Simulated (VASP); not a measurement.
# Na2Al2B2O7 (P-31c) in VASP: electric field gradients with r2SCAN

Aim: the electric field gradients of Na2Al2B2O7 with r2SCAN.

All numbers are computed with VASP 6.6.1; they aren't measurements. Logs are shortened: lines on timing, memory, paths and dates and some standing lists are left out, and cuts for length are marked.

### 1 The cell of the first run

It takes space group P-31c (No. 163, trigonal). Conventional cell: a = 4.873 Å, b = 4.873 Å, c = 15.595 Å, α = 90.00°, β = 90.00°, γ = 120.00°. Within 3.7 Å of Na (site symmetry 32) lie 9 O at 2.81 to 2.92 Å and 6 Al at 3.30 Å and 6 B at 3.62 Å. Within 3.2 Å of Na (site symmetry -3) lie 6 O at 2.45 Å. Al (site symmetry 3) has 4 O at 1.73 to 1.77 Å within 2.3 Å. Within 1.8 Å of B (site symmetry 3) lie 3 O at 1.38 Å. Within 1.8 Å of O (site symmetry 1) lie 1 B at 1.38 Å and 1 Al at 1.77 Å. O (site symmetry 32) has 2 Al at 1.73 Å within 2.3 Å.

### 2 Electric field gradients, r2SCAN

POSCAR reads:

```
Na2Al2B2O7
1.0
    4.8725705181      0.0000000000      0.0000000000
   -2.4362852591      4.2197698504      0.0000000000
    0.0000000000      0.0000000000     15.5945090000
Na Al B O
4 4 4 14
Direct
    0.0000000000      0.0000000000      0.2500000000
    0.0000000000      0.0000000000      0.5000000000
    0.0000000000      0.0000000000      0.0000000000
    0.0000000000      0.0000000000      0.7500000000
    0.3333333333      0.6666666667      0.6388030000
    0.6666666667      0.3333333333      0.1388030000
    0.3333333333      0.6666666667      0.8611970000
    0.6666666667      0.3333333333      0.3611970000
    0.6666666667      0.3333333333      0.8958810000
    0.3333333333      0.6666666667      0.3958810000
    0.3333333333      0.6666666667      0.1041190000
    0.6666666667      0.3333333333      0.6041190000
    0.9607010000      0.6055850000      0.8959300000
    0.3944150000      0.0392990000      0.6040700000
    0.9607010000      0.3551160000      0.6040700000
    0.3551160000      0.3944150000      0.3959300000
    0.0392990000      0.6448840000      0.3959300000
    0.6448840000      0.0392990000      0.8959300000
    0.6055850000      0.6448840000      0.1040700000
    0.0392990000      0.3944150000      0.1040700000
    0.3551160000      0.9607010000      0.1040700000
    0.6448840000      0.6055850000      0.6040700000
    0.3944150000      0.3551160000      0.8959300000
    0.6055850000      0.9607010000      0.3959300000
    0.6666666667      0.3333333333      0.2500000000
    0.3333333333      0.6666666667      0.7500000000
```

INCAR.step1 reads:

```
PREC = Accurate ; ENCUT = 520
ISMEAR = -1 ; SIGMA = 0.02
LREAL = Auto ; LASPH = True
NELM = 100 ; NBANDS = 87
GGA = PE ; ALGO = Normal
EDIFF = 1E-4 ; LWAVE = True
LCHARG = False
```

INCAR.step2 reads:

```
PREC = Accurate ; ENCUT = 520
EDIFF = 1E-8 ; ISMEAR = -1
SIGMA = 0.02 ; LREAL = Auto
LASPH = True ; NELM = 100
ALGO = Normal ; ISIF = 2
LWAVE = False ; LCHARG = False
METAGGA = R2SCAN ; LMIXTAU = True
LEFG = True ; NBANDS = 87
ISTART = 1
```

KPOINTS reads:

```
Automatic mesh
0
Gamma
  6 6 2
```

Potentials or basis: VASP PAW PBE potentials, release 64 (Na_pv, Al, B, O).

The run is started by

```console
> cat potpaw_PBE.64/Na_pv/POTCAR potpaw_PBE.64/Al/POTCAR potpaw_PBE.64/B/POTCAR potpaw_PBE.64/O/POTCAR > POTCAR
> cp INCAR.step1 INCAR
> mpirun -np 1 vasp_std > vasp.out
> cp INCAR.step2 INCAR
> mpirun -np 1 vasp_std > vasp.out
```

OUTCAR:

```text
PREC = Accurate
   ENCUT = 520
   EDIFF = 1E-8
   ISMEAR = -1
   LREAL = Auto
   LASPH = True
   NELM = 100
   ISIF = 2
   METAGGA = R2SCAN
   ISTART = 1

 ion  position               nearest neighbor table
   1  0.000  0.000  0.250-
   2  0.000  0.000  0.500-
   3  0.000  0.000  0.000-
   4  0.000  0.000  0.750-
   5  0.333  0.667  0.639-  26 1.73  14 1.77  15 1.77  22 1.77
   6  0.667  0.333  0.139-  25 1.73  20 1.77  21 1.77  19 1.77
   7  0.333  0.667  0.861-  26 1.73  13 1.77  18 1.77  23 1.77
   8  0.667  0.333  0.361-  25 1.73  24 1.77  17 1.77  16 1.77
   9  0.667  0.333  0.896-  18 1.38  13 1.38  23 1.38
  10  0.333  0.667  0.396-  17 1.38  24 1.38  16 1.38
  11  0.333  0.667  0.104-  21 1.38  20 1.38  19 1.38
  12  0.667  0.333  0.604-  15 1.38  14 1.38  22 1.38
  13  0.961  0.606  0.896-   9 1.38   7 1.77
  14  0.394  0.039  0.604-  12 1.38   5 1.77
  15  0.961  0.355  0.604-  12 1.38   5 1.77
  16  0.355  0.394  0.396-  10 1.38   8 1.77
  17  0.039  0.645  0.396-  10 1.38   8 1.77
  18  0.645  0.039  0.896-   9 1.38   7 1.77
  19  0.606  0.645  0.104-  11 1.38   6 1.77
  20  0.039  0.394  0.104-  11 1.38   6 1.77
  21  0.355  0.961  0.104-  11 1.38   6 1.77
  22  0.645  0.606  0.604-  12 1.38   5 1.77
  23  0.394  0.355  0.896-   9 1.38   7 1.77
  24  0.606  0.961  0.396-  10 1.38   8 1.77
  25  0.667  0.333  0.250-   6 1.73   8 1.73
  26  0.333  0.667  0.750-   5 1.73   7 1.73

  LATTYP: Found a hexagonal cell.
 ALAT       =     4.8725705181
 C/A-ratio  =     3.2004686114

  Lattice vectors:

 A1 = (   4.8725705181,   0.0000000000,   0.0000000000)
 A2 = (  -2.4362852591,   4.2197698504,   0.0000000000)
 A3 = (   0.0000000000,   0.0000000000,  15.5945090000)

Analysis of symmetry for initial positions (statically):
=====================================================================
 Subroutine PRICEL returns:
 Original cell was already a primitive cell.

 Routine SETGRP: Setting up the symmetry group for a
 hexagonal supercell.

 Subroutine GETGRP returns: Found 12 space group operations
 (whereof  6 operations were pure point group operations)
 out of a pool of 24 trial point group operations.

The static configuration has the point symmetry S_6 .
 The point group associated with its full space group is D_3d.

Analysis of symmetry for dynamics (positions and initial velocities):
=====================================================================
 Subroutine PRICEL returns:
 Original cell was already a primitive cell.

 Routine SETGRP: Setting up the symmetry group for a
 hexagonal supercell.

 Subroutine GETGRP returns: Found 12 space group operations
 (whereof  6 operations were pure point group operations)
 out of a pool of 24 trial point group operations.

The dynamic configuration has the point symmetry S_6 .
 The point group associated with its full space group is D_3d.

 Subroutine INISYM returns: Found 12 space group operations
 (whereof  6 operations are pure point group operations),
 and found     1 'primitive' translations

----------------------------------------------------------------------------------------

                                     Primitive cell

  volume of cell :     320.6407

  direct lattice vectors                    reciprocal lattice vectors
     4.872570518  0.000000000  0.000000000     0.205230483  0.118489875  0.000000000
    -2.436285259  4.219769850  0.000000000     0.000000000  0.236979749  0.000000000
     0.000000000  0.000000000 15.594509000     0.000000000  0.000000000  0.064125135

  length of vectors
     4.872570518  4.872570518 15.594509000     0.236979749  0.236979749  0.064125135

  position of ions in fractional coordinates (direct lattice)
[... 116 lines left out ...]
   EDIFF  = 0.1E-07   stopping-criterion for ELM
   LREAL  =      T    real-space projection
   EDIFFG = 0.1E-06   stopping-criterion for IOM
   NSW    =      0    number of steps for IOM
   IBRION =     -1    ionic relax: 0-MD 1-quasi-New 2-CG
   NFREE  =      0    steps in history (QN), initial steepest desc. (CG)
   ISIF   =      2    stress and relaxation
   ISYM   =      2    0-nonsym 1-usesym 2-fastsym
   POTIM  = 0.5000    time-step for ionic-motion
   TEBEG  =    0.0;   TEEND  =   0.0 temperature during run
   PSTRESS=    0.0 pullay stress
   NELECT =     136.0000    total number of electrons
   NUPDOWN=      -1.0000    fix difference up-down
   EMIN   =  10.00;   EMAX   =-10.00  energy-range for DOS
   EFERMI =   0.00;   METHOD = LEGACY
   ISMEAR =    -1;   SIGMA  =   0.02  broadening in eV -4-tet -1-fermi 0-gaus
   EFERMI_NEDOS =   21; number of points for ismear=-14 and -15
   IALGO  =     38    algorithm
   IMIX   =      4    mixing-type and parameters
     AMIX     =   0.40;   BMIX     =  1.00
     AMIX_MAG =   1.60;   BMIX_MAG =  1.00
  volume/ion in A,a.u.               =      12.33        83.22
  Fermi-wavevector in a.u.,A,eV,Ry     =   1.230028  2.324416 20.585185  1.512968
  Thomas-Fermi vector in A             =   2.364892
   LORBIT       =      0    0 simple, 1 ext, 2 COOP (PROOUT), +10 PAW based schemes
   METAGGA = R2SCAN    functional components
   LHFCALC =     F    Hartree Fock is set to
   AEXX    =    0.0000 exact exchange contribution
   IVDW    =     0    specifies the selected vdW correction
   LEPSILON=     F    determine dielectric tensor
   LRPA    =     F    only Hartree local field effects (RPA)
 non-spin polarized calculation
  energy-cutoff  :      520.00
  volume of cell :      320.64
 maximum number of plane-waves:      8664
   NGX = 19   NGY = 19   NGZ = 57

 number of electron     136.0000014 magnetization

 Free energy of the ion-electron system (eV)
  ---------------------------------------------------
  ext. energy  EPLUGINS =         0.00000000
  ---------------------------------------------------
  free energy    TOTEN  =      -226.71083261 eV

  energy without entropy =     -226.71083261  energy(sigma->0) =     -226.71083261

 E-fermi :   0.5926     XC(G=0):  -9.5971

 val. band max:        0.0815909992   @ k =   0.3333   0.3333   0.0000
 cond. band min:       4.9790318303   @ k =   0.0000   0.0000   0.0000
 fundamental gap:      4.8974408311
 Fermi energy:         0.5926065589

 k-point     1 :       0.0000    0.0000    0.0000
  band No.  band energies     occupation
      1     -22.4425      2.00000
      2     -22.4425      2.00000
      3     -22.4424      2.00000
      4     -22.4424      2.00000
      5     -22.4269      2.00000
      6     -22.4269      2.00000
[... 1151 lines left out ...]
     79       9.6632      0.00000
     80       9.6632      0.00000
 [bands above 80 left out]

------------------------ aborting loop because EDIFF is reached ----------------------------------------

  FORCE on cell =-STRESS in cart. coord.  units (eV):
  Direction    XX          YY          ZZ          XY          YZ          ZX
  --------------------------------------------------------------------------------------
  -------------------------------------------------------------------------------------
  Total       -8.5851417     -8.5851417     -6.3372193      0.0000000      0.0000000      0.0000000
  in kB      -42.8982370    -42.8982370    -31.6658184      0.0000000      0.0000000      0.0000000
  external PRESSURE =     -39.1540975 kB  Pullay stress =       0.0000000 kB

 VOLUME and BASIS-vectors are now :
 -----------------------------------------------------------------------------
  energy-cutoff  :      520.00
  volume of cell :      320.64
      direct lattice vectors                 reciprocal lattice vectors
     4.872570518  0.000000000  0.000000000     0.205230483  0.118489875  0.000000000
    -2.436285259  4.219769850  0.000000000     0.000000000  0.236979749  0.000000000
     0.000000000  0.000000000 15.594509000     0.000000000  0.000000000  0.064125135

 POSITION                                       TOTAL-FORCE (eV/Angst)
 -----------------------------------------------------------------------------------
      0.00000      0.00000      3.89863         0.000000      0.000000      0.000000
      0.00000      0.00000      7.79725        -0.000000      0.000000      0.000000
      0.00000      0.00000      0.00000        -0.000000      0.000000      0.000000
      0.00000      0.00000     11.69588         0.000000      0.000000      0.000000
     -0.00000      2.81318      9.96182        -0.000000      0.000000      0.039123
      2.43629      1.40659      2.16456        -0.000000      0.000000      0.039123
[... 18 lines left out ...]
      2.43629      1.40659      3.89863        -0.000000      0.000000      0.000000
     -0.00000      2.81318     11.69588         0.000000      0.000000      0.000000
 -----------------------------------------------------------------------------------
    total drift:                                0.000000      0.000000      0.000000

  FREE ENERGIE OF THE ION-ELECTRON SYSTEM (eV)
  ---------------------------------------------------
  free  energy   TOTEN  =      -226.7108326061 eV

  energy  without entropy=     -226.7108326061  energy(sigma->0) =     -226.71083261

 Electric field gradients (V/A^2)
---------------------------------------------------------------------
 ion       V_xx      V_yy      V_zz      V_xy      V_xz      V_yz
---------------------------------------------------------------------
   1       0.438     0.444    -0.882     0.005    -0.000    -0.000
   2       4.961     4.967    -9.927     0.005    -0.000     0.000
   3       4.961     4.967    -9.927     0.005     0.000     0.000
   4       0.438     0.444    -0.882     0.005    -0.000    -0.000
   5       1.617     1.617    -3.234     0.000    -0.000    -0.000
   6       1.617     1.617    -3.234    -0.000    -0.000    -0.000
[... 18 lines left out ...]
  25     -13.410   -13.415    26.825    -0.004     0.000     0.000
  26     -13.410   -13.415    26.825    -0.004     0.000     0.000
---------------------------------------------------------------------

 Electric field gradients after diagonalization (V/A^2)
 (convention: |V_zz| > |V_xx| > |V_yy|)
----------------------------------------------------------------------
 ion       V_xx      V_yy      V_zz     asymmetry (V_yy - V_xx)/ V_zz
----------------------------------------------------------------------
   1       0.447     0.435    -0.882       0.014
   2       4.970     4.958    -9.927       0.001
   3       4.970     4.958    -9.927       0.001
   4       0.447     0.435    -0.882       0.014
   5       1.617     1.617    -3.234       0.000
   6       1.617     1.617    -3.234       0.000
[... 18 lines left out ...]
  25     -13.417   -13.407    26.825       0.000
  26     -13.417   -13.407    26.825       0.000
----------------------------------------------------------------------

           NMR quadrupolar parameters

 Cq : quadrupolar parameter    Cq=e*Q*V_zz/h
 eta: asymmetry parameters     (V_yy - V_xx)/ V_zz
 Q  : nuclear electric quadrupole moment in mb (millibarn)
----------------------------------------------------------------------
 ion       Cq(MHz)       eta       Q (mb)
----------------------------------------------------------------------
   1      -0.002       0.014       1.000
   2      -0.024       0.001       1.000
   3      -0.024       0.001       1.000
   4      -0.002       0.014       1.000
   5      -0.008       0.000       1.000
   6      -0.008       0.000       1.000
[... 18 lines left out ...]
  25       0.065       0.000       1.000
  26       0.065       0.000       1.000
----------------------------------------------------------------------
```

It took 88 min on 1 thread of AMD EPYC 7R43 (Zen 3), shared host; peak memory 0.51 GiB.

Results:

- Free energy: -226.7108 eV
- Pressure: -3.9 GPa
- Largest force: 0.189 eV/Å
- Band gap on the k mesh: 4.90 eV, indirect (least direct gap 4.93 eV)

Forces on the atoms (eV/Å):
```
Na   0.000  0.000  0.000
Na   0.000  0.000  0.000
Na   0.000  0.000  0.000
Na   0.000  0.000  0.000
Al   0.000  0.000  0.039
Al   0.000  0.000  0.039
Al   0.000  0.000 -0.039
Al   0.000  0.000 -0.039
B    0.000  0.000  0.050
B    0.000  0.000  0.050
B    0.000  0.000 -0.050
B    0.000  0.000 -0.050
O    0.091 -0.159 -0.048
O    0.183  0.001  0.048
O   -0.093  0.158  0.048
O    0.091  0.159 -0.048
O    0.093 -0.158 -0.048
O   -0.183  0.001 -0.048
O   -0.093 -0.158  0.048
O   -0.091  0.159  0.048
O    0.183 -0.001  0.048
O   -0.091 -0.159  0.048
O    0.093  0.158 -0.048
O   -0.183 -0.001 -0.048
O    0.000  0.000  0.000
O    0.000  0.000  0.000
```

Stress tensor (GPa, compression positive):
```
-4.29  0.00  0.00
 0.00 -4.29  0.00
 0.00  0.00 -3.17
```

Levels at points of the mesh, in eV from the valence-band top:
| k point | band 64 | band 65 | band 66 | band 67 | band 68 | band 69 | band 70 | band 71 | band 72 | band 73 |
| --- | --- | --- | --- | --- | --- | --- | --- | --- | --- | --- |
| (0.00, 0.00, 0.00) | -0.49 | -0.15 | -0.15 | -0.03 | -0.03 | 4.90 | 5.72 | 6.67 | 7.51 | 7.82 |
| (0.50, 0.00, 0.00) | -0.21 | -0.11 | -0.10 | -0.07 | -0.03 | 7.05 | 7.32 | 7.95 | 8.10 | 8.12 |
| (0.00, 0.00, 0.50) | -0.59 | -0.08 | -0.08 | -0.08 | -0.08 | 5.20 | 5.20 | 7.47 | 7.47 | 7.66 |
| (0.50, 0.00, 0.50) | -0.22 | -0.11 | -0.11 | -0.04 | -0.04 | 7.18 | 7.18 | 8.00 | 8.00 | 8.14 |

Electric field gradients, principal values (V/Å²):
| atom | least | middle | greatest (by size) |
| --- | --- | --- | --- |
| 1 Na | 0.435 | 0.447 | -0.882 |
| 2 Na | 4.958 | 4.970 | -9.927 |
| 3 Na | 4.958 | 4.970 | -9.927 |
| 4 Na | 0.435 | 0.447 | -0.882 |
| 5 Al | 1.617 | 1.617 | -3.234 |
| 6 Al | 1.617 | 1.617 | -3.234 |
| 7 Al | 1.617 | 1.617 | -3.234 |
| 8 Al | 1.617 | 1.617 | -3.234 |
| 9 B | -17.307 | -17.310 | 34.617 |
| 10 B | -17.307 | -17.310 | 34.617 |
| 11 B | -17.307 | -17.310 | 34.617 |
| 12 B | -17.307 | -17.310 | 34.617 |
| 13 O | -7.129 | -56.979 | 64.108 |
| 14 O | -7.129 | -56.979 | 64.108 |
| 15 O | -7.129 | -56.980 | 64.109 |
| 16 O | -7.130 | -56.981 | 64.111 |
| 17 O | -7.129 | -56.980 | 64.109 |
| 18 O | -7.129 | -56.980 | 64.109 |
| 19 O | -7.130 | -56.981 | 64.111 |
| 20 O | -7.129 | -56.979 | 64.108 |
| 21 O | -7.129 | -56.980 | 64.109 |
| 22 O | -7.130 | -56.981 | 64.111 |
| 23 O | -7.130 | -56.981 | 64.111 |
| 24 O | -7.129 | -56.979 | 64.108 |
| 25 O | -13.407 | -13.417 | 26.825 |
| 26 O | -13.407 | -13.417 | 26.825 |

Caveat: without QUAD_EFG the Cq values of the log hold for a quadrupole moment of 1 mb, not for the nuclei; the PAW data sets were made with another functional, which shifts forces and pressure a little.
